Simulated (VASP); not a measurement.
# Lattice of ScAgTe4Pb2 across functionals, part 2 of 4

How much does the cell of ScAgTe4Pb2 depend on the functional? The cell is invented: it takes the structure of a Materials Project entry for AgSbPb2S4 (space group 139 there), with some of its atoms replaced by other elements, volume scaled by an estimate. It may not be a known or stable phase.

VASP 6.6.1, plane waves and PAW; the level of theory is named at each step.

So far. Step 2 (Rough relaxation of the start cell): It ends with forces under 0.001 eV/Å and a pressure of -0.01 GPa.

### 3. Second relaxation

Level of this step: PBE; plane waves and PAW (Pb_d, Te, Ag, Sc_sv); invented cell (VASP).

The basis stayed that of the start cell while the cell moved. A rerun from the cell reached resets it; the error of the finite cutoff stays.

Input file INCAR:

```
SYSTEM = ScAgTe4Pb2
PREC = Normal
ENCUT = 400
EDIFF = 1E-05
NELM = 60
ISMEAR = -1
SIGMA = 0.05
LREAL = .FALSE.
ALGO = Fast
GGA = PE
NBANDS = 45
LORBIT = 11
LWAVE = .FALSE.
LCHARG = .FALSE.
KPAR = 4
IBRION = 2
NSW = 40
ISIF = 3
EDIFFG = -0.04
```

Input file POSCAR:

```
ScAgTe4Pb2
1.0
   -3.1293652979      3.1293652979      6.4529663356
    3.1293652979     -3.1293652979      6.4529663356
    3.1293652979      3.1293652979     -6.4529663356
Pb Te Ag Sc
2 4 1 1
Direct
    0.2500000000      0.7500000000      0.5000000000
    0.7500000000      0.2500000000      0.5000000000
    0.0000000000      0.5000000000      0.5000000000
    0.2748346992      0.2748346992      0.0000000000
    0.5000000000      0.0000000000      0.5000000000
    0.7251653008      0.7251653008      0.0000000000
    0.0000000000      0.0000000000      0.0000000000
    0.5000000000      0.5000000000      0.0000000000
```

Input file KPOINTS:

```
Automatic mesh
0
Gamma
4 4 4
0 0 0
```

PAW data sets: Pb_d, Te, Ag and Sc_sv (PBE family, release 64).

The run is started by

```console
$ mpirun -np 4 vasp_std
```

The log of the run:

```text
[... set-up lines as in an earlier step ...]
 entering main loop
       N       E                     dE             d eps       ncg     rms          rms(c)
DAV:   1     0.719236643122E+03    0.71924E+03   -0.27580E+04  1186   0.128E+03
DAV:   2     0.590544166329E+02   -0.66018E+03   -0.64946E+03  1170   0.403E+02
DAV:   3    -0.297812566212E+02   -0.88836E+02   -0.85785E+02  1652   0.164E+02
DAV:   4    -0.348057380125E+02   -0.50245E+01   -0.49954E+01  1692   0.421E+01
DAV:   5    -0.349950613665E+02   -0.18932E+00   -0.18878E+00  1932   0.859E+00    0.920E+00
RMM:   6    -0.325327643220E+02    0.24623E+01   -0.71675E+00  1345   0.126E+01    0.464E+00
RMM:   7    -0.327317726994E+02   -0.19901E+00   -0.40063E+00  1450   0.583E+00    0.290E+00
RMM:   8    -0.325878686610E+02    0.14390E+00   -0.55237E-01  1392   0.512E+00    0.225E+00
RMM:   9    -0.326112933344E+02   -0.23425E-01   -0.21007E-01  1478   0.191E+00    0.855E-01
RMM:  10    -0.325958044265E+02    0.15489E-01   -0.72580E-02  1575   0.151E+00    0.153E-01
RMM:  11    -0.325996211481E+02   -0.38167E-02   -0.42314E-02  1652   0.663E-01    0.128E-01
RMM:  12    -0.326002707889E+02   -0.64964E-03   -0.10737E-02  1658   0.393E-01    0.791E-02
RMM:  13    -0.326006763603E+02   -0.40557E-03   -0.59358E-03  1508   0.300E-01    0.368E-02
RMM:  14    -0.326011560914E+02   -0.47973E-03   -0.55510E-03  1397   0.182E-01    0.270E-02
RMM:  15    -0.326013408974E+02   -0.18481E-03   -0.22019E-03  1266   0.124E-01    0.271E-02
RMM:  16    -0.326014797947E+02   -0.13890E-03   -0.17782E-03  1136   0.916E-02    0.144E-02
RMM:  17    -0.326015516313E+02   -0.71837E-04   -0.87266E-04  1074   0.740E-02    0.558E-03
RMM:  18    -0.326016197891E+02   -0.68158E-04   -0.73567E-04   978   0.564E-02    0.478E-03
RMM:  19    -0.326016608721E+02   -0.41083E-04   -0.42636E-04   907   0.424E-02    0.370E-03
RMM:  20    -0.326016962710E+02   -0.35399E-04   -0.37144E-04   810   0.311E-02    0.276E-03
RMM:  21    -0.326017181486E+02   -0.21878E-04   -0.21689E-04   764   0.276E-02    0.671E-03
RMM:  22    -0.326017365705E+02   -0.18422E-04   -0.19240E-04   676   0.218E-02    0.847E-03
RMM:  23    -0.326017467064E+02   -0.10136E-04   -0.10779E-04   645   0.165E-02    0.956E-03
RMM:  24    -0.326017568547E+02   -0.10148E-04   -0.10309E-04   575   0.139E-02    0.109E-02
RMM:  25    -0.326017620052E+02   -0.51505E-05   -0.55700E-05   491   0.119E-02
   1 F= -.32601762E+02 E0= -.32600570E+02  d E =-.326018E+02
 curvature:   0.00 expect dE= 0.000E+00 dE for cont linesearch  0.000E+00
 trial: gam= 0.00000 g(F)=  0.320E-06 g(S)=  0.166E-02 ort = 0.000E+00 (trialstep = 0.100E+01)
 search vector abs. value=  0.166E-02
 bond charge predicted
       N       E                     dE             d eps       ncg     rms          rms(c)
DAV:   1    -0.326125656481E+02   -0.10809E-01   -0.34316E-01  1509   0.512E+00    0.572E-01
RMM:   2    -0.326046460835E+02    0.79196E-02   -0.21446E-02  1266   0.125E+00    0.233E-01
RMM:   3    -0.326029321474E+02    0.17139E-02   -0.62401E-03  1361   0.545E-01    0.148E-01
RMM:   4    -0.326024755669E+02    0.45658E-03   -0.21065E-03  1487   0.277E-01    0.682E-02
RMM:   5    -0.326024316658E+02    0.43901E-04   -0.71611E-04  1529   0.164E-01    0.248E-02
RMM:   6    -0.326024375804E+02   -0.59146E-05   -0.19932E-04  1433   0.880E-02    0.161E-02
RMM:   7    -0.326024398720E+02   -0.22916E-05   -0.73338E-05   963   0.599E-02
   2 F= -.32602440E+02 E0= -.32601389E+02  d E =-.677867E-03
 trial-energy change:   -0.000678  1 .order   -0.000742   -0.001659    0.000174
 step:   0.8832(harm=  0.9050)  dis= 0.00008  next Energy=   -32.602450 (dE=-0.688E-03)
 reached required accuracy - stopping structural energy minimisation
```

The job ended after 97 s (4 MPI ranks of AMD EPYC 7R43, shared host; peak memory 1.1 GiB; 5.7 min of CPU time).

OUTCAR, selected parts (step 3):

```text
  LATTYP: Found a body centered tetragonal cell.
 ALAT       =     6.2587305958
 C/A-ratio  =     2.0620687332

The static configuration has the point symmetry D_4h.

 Found     13 irreducible k-points:

   ENCUT  =  400.0 eV  29.40 Ry    5.42 a.u.  12.76 12.76 12.76*2*pi/ulx,y,z

   NELECT =      74.0000    total number of electrons

 E-fermi :   5.7600

 k-point     1 :       0.0000    0.0000    0.0000
  band No.  band energies     occupation
    ...
     33       2.9292      2.00000
     34       4.4894      2.00000
     35       4.4894      2.00000
     36       4.4927      2.00000
     37       4.9431      2.00000
     38       5.8945      0.12722
     39       6.0634      0.00462
     40       6.2841      0.00006
     41       6.2841      0.00006
     42       6.3842      0.00001
    ...

 k-point     2 :       0.2500    0.0000    0.0000
  band No.  band energies     occupation
    ...
     33       3.5665      2.00000
     34       3.9738      2.00000
     35       4.1583      2.00000
     36       4.3475      2.00000
     37       4.5443      2.00000
     38       6.2712      0.00007
     39       6.3727      0.00001
     40       6.4860      0.00000
     41       6.5118      0.00000
     42       6.8084      0.00000
    ...

  Total       -0.0606076     -0.0606076     -0.0776992      0.0000000      0.0000000      0.0000000
  in kB       -0.3829569     -0.3829569     -0.4909521      0.0000000      0.0000000      0.0000000
  external PRESSURE =      -0.4189553 kB  Pullay stress =       0.0000000 kB

  energy-cutoff  :      400.00
  volume of cell :      253.56
      direct lattice vectors                 reciprocal lattice vectors
    -3.135944803  3.135944803  6.446014066     0.000000000  0.159441582  0.077567314
     3.135944803 -3.135944803  6.446014066     0.159441582  0.000000000  0.077567314
     3.135944803  3.135944803 -6.446014066     0.159441582  0.159441582  0.000000000

 POSITION                                       TOTAL-FORCE (eV/Angst)
 -----------------------------------------------------------------------------------
      3.13594     -0.00000      3.22301        -0.000000     -0.000000     -0.000000
     -0.00000      3.13594      3.22301        -0.000000     -0.000000      0.000000
      3.13594      0.00000      0.00000        -0.000000     -0.000000      0.000000
      0.00000      0.00000      3.54326         0.000000      0.000000     -0.017575
      0.00000      3.13594      0.00000        -0.000000     -0.000000      0.000000
      0.00000      0.00000      9.34876        -0.000000     -0.000000      0.017575
      3.13594      3.13594     -6.44601        -0.000000     -0.000000      0.000000
      3.13594      3.13594      0.00000        -0.000000     -0.000000      0.000000
 -----------------------------------------------------------------------------------
    total drift:                                0.000000     -0.000000     -0.000000

  FREE ENERGIE OF THE ION-ELECTRON SYSTEM (eV)
  ---------------------------------------------------
  free  energy   TOTEN  =       -32.6024398720 eV

  energy  without entropy=      -32.6003376121  energy(sigma->0) =      -32.60138874

 total charge
# of ion       s       p       d       tot
------------------------------------------
    1        1.458   0.596   9.838  11.892
    2        1.458   0.596   9.838  11.892
    3        1.361   2.005   0.016   3.383
    4        1.367   2.045   0.021   3.433
    5        1.361   2.005   0.016   3.383
    6        1.367   2.045   0.021   3.433
    7        0.267   0.130   9.288   9.686
    8        2.169   6.093   0.907   9.169
--------------------------------------------------
tot         10.808  15.515  29.946  56.270

[... 4 parts as in an earlier step ...]

[... 7 further parts left out ...]
```

The steps of the relaxation:

```
step  energy less that of the first step (eV)  largest force (eV/Å)  pressure (GPa)  volume (Å³)
   1                                   0.0000                0.0018            0.11       252.77
   2                                  -0.0007                0.0176           -0.04       253.56
```

```
conventional cell, symmetrised  before   after  change
                         a (Å)   6.259   6.272  +0.2 %
                         b (Å)   6.259   6.272  +0.2 %
                         c (Å)  12.906  12.892  -0.1 %
              volume (Å³/atom)   31.60   31.70  +0.3 %
```

Final coordinates:

```xyz
8
Lattice="-3.1359 3.1359 6.4460 3.1359 -3.1359 6.4460 3.1359 3.1359 -6.4460" Properties=species:S:1:pos:R:3 pbc="T T T"
Pb    3.1359    0.0000    3.2230
Pb    0.0000    3.1359    3.2230
Te    3.1359    0.0000    0.0000
Te    0.0000    0.0000    3.5433
Te    0.0000    3.1359    0.0000
Te    0.0000    0.0000    9.3488
Ag    0.0000    0.0000    0.0000
Sc    0.0000    0.0000    6.4460
```

This step gave:

| Quantity | Value |
| --- | --- |
| free energy (TOTEN) | -32.60 eV |
| energy at zero smearing | -32.60 eV |
| Fermi energy | 5.76 eV |
| pressure | -0.04190 GPa |
| SCF cycles over all ionic steps | 32 |
| gap on the k-mesh | 0.2568 eV |
| least direct gap on the k-mesh | 0.6957 eV |

It ends with a largest force of 0.018 eV/Å and a pressure of -0.04 GPa.

### 4. Relaxation with PBE

Properties are meant for the cell that this level of theory prefers, so cell and atoms are relaxed first (ISIF = 3) until forces and stress are small; EDIFFG sets the threshold.

Input file INCAR:

```
SYSTEM = ScAgTe4Pb2
PREC = Accurate
ENCUT = 520
EDIFF = 1E-06
NELM = 100
ISMEAR = -1
SIGMA = 0.05
LREAL = .FALSE.
ALGO = Normal
GGA = PE
NBANDS = 45
LORBIT = 11
LWAVE = .FALSE.
LCHARG = .FALSE.
KPAR = 4
IBRION = 2
NSW = 60
ISIF = 3
EDIFFG = -0.01
```

Input file POSCAR:

```
ScAgTe4Pb2
1.0
   -3.1359448025      3.1359448025      6.4460140662
    3.1359448025     -3.1359448025      6.4460140662
    3.1359448025      3.1359448025     -6.4460140662
Pb Te Ag Sc
2 4 1 1
Direct
    0.2500000000      0.7500000000      0.5000000000
    0.7500000000      0.2500000000      0.5000000000
    0.0000000000      0.5000000000      0.5000000000
    0.2748415083      0.2748415083      0.0000000000
    0.5000000000      0.0000000000      0.5000000000
    0.7251584917      0.7251584917      0.0000000000
    0.0000000000      0.0000000000      0.0000000000
    0.5000000000      0.5000000000      0.0000000000
```

Input file KPOINTS:

```
Automatic mesh
0
Gamma
5 5 5
0 0 0
```

The run is started by

```console
$ mpirun -np 4 vasp_std
```

The log of the run:

```text
[... set-up lines as in an earlier step ...]
 entering main loop
       N       E                     dE             d eps       ncg     rms          rms(c)
DAV:   1     0.818058134792E+03    0.81806E+03   -0.31547E+04  1628   0.155E+03
DAV:   2     0.727893346193E+02   -0.74527E+03   -0.73365E+03  1620   0.448E+02
DAV:   3    -0.284559877369E+02   -0.10125E+03   -0.98261E+02  2211   0.180E+02
DAV:   4    -0.347317250368E+02   -0.62757E+01   -0.62306E+01  2328   0.474E+01
DAV:   5    -0.350330648654E+02   -0.30134E+00   -0.30060E+00  2664   0.110E+01    0.923E+00
DAV:   6    -0.326530092474E+02    0.23801E+01   -0.76772E+00  2416   0.164E+01    0.529E+00
DAV:   7    -0.326417671579E+02    0.11242E-01   -0.83893E-01  2276   0.399E+00    0.297E+00
DAV:   8    -0.326342874746E+02    0.74797E-02   -0.11322E-01  2443   0.190E+00    0.114E+00
DAV:   9    -0.326361369031E+02   -0.18494E-02   -0.36557E-02  2416   0.132E+00    0.311E-01
DAV:  10    -0.326348428248E+02    0.12941E-02   -0.12557E-02  2256   0.747E-01    0.176E-01
DAV:  11    -0.326348496375E+02   -0.68128E-05   -0.12531E-03  2286   0.240E-01    0.824E-02
DAV:  12    -0.326348997043E+02   -0.50067E-04   -0.22704E-04  2371   0.928E-02    0.148E-02
DAV:  13    -0.326348965535E+02    0.31509E-05   -0.31811E-05  2323   0.363E-02    0.107E-02
DAV:  14    -0.326348967877E+02   -0.23421E-06   -0.27609E-06  1777   0.764E-03
   1 F= -.32634897E+02 E0= -.32634456E+02  d E =-.326349E+02
 curvature:   0.00 expect dE= 0.000E+00 dE for cont linesearch  0.000E+00
 trial: gam= 0.00000 g(F)=  0.828E-04 g(S)=  0.673E-05 ort = 0.000E+00 (trialstep = 0.100E+01)
 search vector abs. value=  0.895E-04
 bond charge predicted
       N       E                     dE             d eps       ncg     rms          rms(c)
DAV:   1    -0.326349992861E+02   -0.10273E-03   -0.35631E-03  1866   0.400E-01    0.412E-02
DAV:   2    -0.326349787067E+02    0.20579E-04   -0.23967E-04  2328   0.119E-01    0.180E-02
DAV:   3    -0.326349685741E+02    0.10133E-04   -0.26051E-05  2276   0.426E-02    0.828E-03
DAV:   4    -0.326349660265E+02    0.25476E-05   -0.45955E-06  1731   0.157E-02    0.285E-03
DAV:   5    -0.326349653588E+02    0.66773E-06   -0.85347E-07  1169   0.759E-03
   2 F= -.32634965E+02 E0= -.32634522E+02  d E =-.685711E-04
[...]
3 F= -.32635000E+02 E0= -.32634553E+02  d E =-.103419E-03
[...]
4 F= -.32635050E+02 E0= -.32634606E+02  d E =-.499537E-04
 ZBRENT: can't locate minimum, use default step
 trial-energy change:   -0.000050  1 .order   -0.000051   -0.000052   -0.000051
 step:   1.8521(harm= 17.7568)  dis= 0.00407  next Energy=   -32.635996 (dE=-0.996E-03)
 bond charge predicted
       N       E                     dE             d eps       ncg     rms          rms(c)
DAV:   1    -0.326357316419E+02   -0.68192E-03   -0.29564E-02  1776   0.138E+00    0.145E-01
DAV:   2    -0.326352716323E+02    0.46001E-03   -0.21917E-03  2142   0.427E-01    0.573E-02
DAV:   3    -0.326351765006E+02    0.95132E-04   -0.29089E-04  2243   0.134E-01    0.341E-02
DAV:   4    -0.326351582436E+02    0.18257E-04   -0.62123E-05  2403   0.690E-02    0.140E-02
DAV:   5    -0.326351571839E+02    0.10597E-05   -0.17039E-05  2039   0.241E-02    0.538E-03
DAV:   6    -0.326351577639E+02   -0.58004E-06   -0.24255E-06  1327   0.134E-02
   5 F= -.32635158E+02 E0= -.32634720E+02  d E =-.157557E-03
 curvature:  -3.03 expect dE=-0.146E-03 dE for cont linesearch -0.389E-04
 trial: gam=-0.09494 g(F)=  0.181E-05 g(S)=  0.465E-04 ort = 0.564E-04 (trialstep = 0.741E+00)
 search vector abs. value=  0.398E-04
 reached required accuracy - stopping structural energy minimisation
```

The job ended after 6.7 min (4 MPI ranks; peak memory 2.6 GiB).

From OUTCAR (step 4):

```text
  LATTYP: Found a body centered tetragonal cell.
 ALAT       =     6.2718896050
 C/A-ratio  =     2.0555253591

The static configuration has the point symmetry D_4h.

 Found     18 irreducible k-points:

   k-points           NKPTS =     18   k-points in BZ     NKDIM =     18   number of bands    NBANDS=     45

   dimension x,y,z NGX =    60 NGY =   60 NGZ =   60
   dimension x,y,z NGXF=   120 NGYF=  120 NGZF=  120

   ENCUT  =  520.0 eV  38.22 Ry    6.18 a.u.  14.55 14.55 14.55*2*pi/ulx,y,z

   NELECT =      74.0000    total number of electrons

 E-fermi :   5.7781

 k-point     1 :       0.0000    0.0000    0.0000
  band No.  band energies     occupation
    ...
     33       2.9373      2.00000
     34       4.4969      2.00000
     35       4.4969      2.00000
     36       4.4974      2.00000
     37       4.9550      2.00000
     38       5.9071      0.14089
     39       6.0688      0.00596
     40       6.2905      0.00007
     41       6.2905      0.00007
     42       6.3890      0.00001
    ...

 k-point     2 :       0.2000    0.0000   -0.0000
  band No.  band energies     occupation
    ...
     33       3.6224      2.00000
     34       4.0053      2.00000
     35       4.2732      2.00000
     36       4.4033      2.00000
     37       4.5376      2.00000
     38       6.2731      0.00010
     39       6.2969      0.00006
     40       6.3767      0.00001
     41       6.4798      0.00000
     42       6.6321      0.00000
    ...

  Total        0.0321808      0.0321808     -0.0751053      0.0000000      0.0000000      0.0000000
  in kB        0.2034599      0.2034599     -0.4748456      0.0000000      0.0000000      0.0000000
  external PRESSURE =      -0.0226419 kB  Pullay stress =       0.0000000 kB

  energy-cutoff  :      520.00
  volume of cell :      253.41
      direct lattice vectors                 reciprocal lattice vectors
    -3.135800118  3.135800118  6.442757321     0.000000000  0.159448938  0.077606524
     3.135800118 -3.135800118  6.442757321     0.159448938  0.000000000  0.077606524
     3.135800118  3.135800118 -6.442757321     0.159448938  0.159448938  0.000000000

 POSITION                                       TOTAL-FORCE (eV/Angst)
 -----------------------------------------------------------------------------------
      3.13580     -0.00000      3.22138        -0.000000     -0.000000     -0.000000
     -0.00000      3.13580      3.22138        -0.000000     -0.000000     -0.000000
      3.13580      0.00000      0.00000        -0.000000     -0.000000     -0.000000
      0.00000      0.00000      3.53400         0.000000      0.000000     -0.004334
      0.00000      3.13580      0.00000        -0.000000     -0.000000     -0.000000
      0.00000      0.00000      9.35151         0.000000      0.000000      0.004334
      0.00000      0.00000      0.00000        -0.000000     -0.000000     -0.000000
      0.00000      0.00000      6.44276        -0.000000     -0.000000     -0.000000
 -----------------------------------------------------------------------------------
    total drift:                               -0.000000     -0.000000      0.000000

  FREE ENERGIE OF THE ION-ELECTRON SYSTEM (eV)
  ---------------------------------------------------
  free  energy   TOTEN  =       -32.6351577639 eV

  energy  without entropy=      -32.6342831765  energy(sigma->0) =      -32.63472047

 total charge
# of ion       s       p       d       tot
------------------------------------------
    1        1.456   0.599   9.838  11.893
    2        1.456   0.599   9.838  11.893
    3        1.361   2.005   0.016   3.383
    4        1.369   2.042   0.021   3.432
    5        1.361   2.005   0.016   3.383
    6        1.369   2.042   0.021   3.432
    7        0.266   0.130   9.290   9.686
    8        2.169   6.092   0.907   9.168
--------------------------------------------------
tot         10.808  15.514  29.948  56.270

[... 2 parts as in an earlier step ...]

[... 7 further parts left out ...]
```

Relaxation path:

```
step  energy less that of the first step (eV)  largest force (eV/Å)  pressure (GPa)  volume (Å³)
   1                                   0.0000                0.0293            0.01       253.56
   2                                  -0.0001                0.0208           -0.01       253.62
   3                                  -0.0001                0.0096           -0.03       253.70
   4                                  -0.0002                0.0083           -0.03       253.63
   5                                  -0.0003                0.0043            0.00       253.41
```

```
conventional cell, symmetrised  before   after  change
                         a (Å)   6.272   6.272  -0.0 %
                         b (Å)   6.272   6.272  -0.0 %
                         c (Å)  12.892  12.886  -0.1 %
              volume (Å³/atom)   31.70   31.68  -0.1 %
```

The relaxed structure:

```xyz
8
Lattice="-3.1358 3.1358 6.4428 3.1358 -3.1358 6.4428 3.1358 3.1358 -6.4428" Properties=species:S:1:pos:R:3 pbc="T T T"
Pb    3.1358    0.0000    3.2214
Pb    0.0000    3.1358    3.2214
Te    3.1358    0.0000    0.0000
Te    0.0000    0.0000    3.5340
Te    0.0000    3.1358    0.0000
Te    0.0000    0.0000    9.3515
Ag    0.0000    0.0000    0.0000
Sc    0.0000    0.0000    6.4428
```

Numbers from this step:

| Quantity | Value |
| --- | --- |
| irreducible k-points | 18 |
| free energy (TOTEN) | -32.64 eV |
| energy at zero smearing | -32.63 eV |
| Fermi energy | 5.778 eV |
| pressure | -0.002264 GPa |
| valence top at k | 0.4, 0.4, 0 |
| conduction bottom at k | 0, 0, 0 |
| least direct gap at k | 0.4, 0.4, 0 |
| SCF cycles over all ionic steps | 36 |
| gap on the k-mesh | 0.3509 eV |
| least direct gap on the k-mesh | 0.9047 eV |

It ends with a largest force of 0.004 eV/Å and a pressure of 0.00 GPa. The conventional cell has a = 6.272 and c = 12.886 Å.

(Part 2 of 4 ends here.)

[Lines on the potential files, build, host, timing and source positions are cut from VASP's logs without a mark.]

[Logs are printed without paths, hosts, clocks, repeated set-up lines and the standing remarks that a program may print on its own settings, such as how far it seeks lower states.]

[Hosts, paths, dates, database ids (printed as entryN), source tags and the programs' standing remarks are cut or masked in the printed files.]

[A measured line is paired with the nearest computed mode of its activity, which favours agreement.]

[In band tables of VASP the shares of atoms and orbitals are scaled to a sum of 1 inside the atoms' spheres.]
